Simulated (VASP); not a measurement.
# Hf: intraband terms of a metal's spectrum

Hf, P6/mmm (no. 191), 3 atoms in the cell. PBE, independent-particle dielectric function; PAW potentials Hf_pv (PBE set).

## Input

INCAR.step1:
```
SYSTEM = Hf
PREC = Accurate ; ENCUT = 260
ISMEAR = 1 ; SIGMA = 0.1
EDIFF = 1E-7 ; LASPH = .TRUE.
KPAR = 4 ; LWAVE = .FALSE.
LCHARG = .TRUE. ; LMAXMIX = 4
```

INCAR.step2:
```
SYSTEM = Hf
PREC = Accurate ; ENCUT = 260
ISMEAR = 0 ; SIGMA = 0.3
EDIFF = 1E-6 ; LASPH = .TRUE.
KPAR = 4 ; LWAVE = .TRUE.
LCHARG = .FALSE. ; LMAXMIX = 4
ICHARG = 11 ; NBANDS = 37
NEDOS = 3000 ; OMEGAMAX = 30
CSHIFT = 0.1
```

INCAR.step3, as INCAR.step2 but for:
```
- LWAVE = .TRUE.
+ LWAVE = .FALSE.
+ LOPTICS = .TRUE.
+ ALGO = None
+ NELM = 1
+ ISTART = 1
```

INCAR.step4, as INCAR.step3 but for:
```
+ WPLASMAI = 0.03
```

INCAR.step5 to INCAR.step6 change the same tag again: WPLASMAI = 0.1, 0.3.

INCAR.step7, as INCAR.step6 but for:
```
- WPLASMAI = 0.3
+ RTIME = 1
```

INCAR.step8, as INCAR.step7 but for:
```
- RTIME = 1
+ RTIME = 5
```

INCAR.step9, as INCAR.step8 but for:
```
- RTIME = 5
+ LNABLA = .TRUE.
```

INCAR.step10, as INCAR.step9 but for:
```
- ISMEAR = 0
- LNABLA = .TRUE.
+ ISMEAR = -5
```

KPOINTS.step1:
```
k-points
0
Gamma
  6 6 9
```

KPOINTS.step2:
```
k-points
0
Gamma
  10 10 13
```

POSCAR:
```
Hf
1.0
    4.9623295440      0.0000000000      0.0000000000
   -2.4811647720      4.2975034470      0.0000000000
    0.0000000000      0.0000000000      3.0862322500
Hf
3
Direct
    0.0000000000      0.0000000000      0.0000000000
    0.3333333333      0.6666666667      0.5000000000
    0.6666666667      0.3333333333      0.5000000000
```

Commands (each step's output is kept before the next begins):
```
cat potpaw_PBE.64/Hf_pv/POTCAR > POTCAR
cp INCAR.step1 INCAR
cp KPOINTS.step1 KPOINTS
mpirun -np 4 vasp_std > vasp.out
cp INCAR.step2 INCAR
cp KPOINTS.step2 KPOINTS
mpirun -np 4 vasp_std > vasp.out
cp INCAR.step3 INCAR
mpirun -np 4 vasp_std > vasp.out
cp INCAR.step4 INCAR
mpirun -np 4 vasp_std > vasp.out
cp INCAR.step5 INCAR
mpirun -np 4 vasp_std > vasp.out
cp INCAR.step6 INCAR
mpirun -np 4 vasp_std > vasp.out
cp INCAR.step7 INCAR
mpirun -np 4 vasp_std > vasp.out
cp INCAR.step8 INCAR
mpirun -np 4 vasp_std > vasp.out
cp INCAR.step9 INCAR
mpirun -np 4 vasp_std > vasp.out
cp INCAR.step10 INCAR
mpirun -np 4 vasp_std > vasp.out
```

## Result

- Bands: 37

One ground state, settings moved in the last step alone:

| Settings | Plasma frequency (eV) | Im ε at 0.5 eV | Im ε at 1 eV | Im ε at 2 eV | Im ε at 4 eV | Time (s) |
|---|---|---|---|---|---|---|
| interband part alone | 3.94 | 61.8 | 36.0 | 22.4 | 11.2 | 11 |
| Drude term, WPLASMAI 0.03 | 3.94 | 65.5 | 36.4 | 22.5 | 11.2 | 11 |
| Drude term, WPLASMAI 0.1 | 3.94 | 73.8 | 37.5 | 22.6 | 11.2 | 14 |
| Drude term, WPLASMAI 0.3 | 3.94 | 89.3 | 40.2 | 23.0 | 11.2 | 12 |
| relaxation time RTIME 1 fs | 3.94 | 91.8 | 43.1 | 23.6 | 11.3 | 12 |
| relaxation time RTIME 5 fs | 3.94 | 77.1 | 38.0 | 22.7 | 11.2 | 15 |
| transversal form (LNABLA) | 3.77 | 55.3 | 32.1 | 20.3 | 10.4 | 12 |
| tetrahedron method | – | – | – | – | – | no result |

Limits: Spin-orbit coupling is left out, which can matter with atoms this heavy.

VASP 6.6.1 took 112 s on 4 cores (AMD EPYC 7R43 (Zen 3)), a shared host.
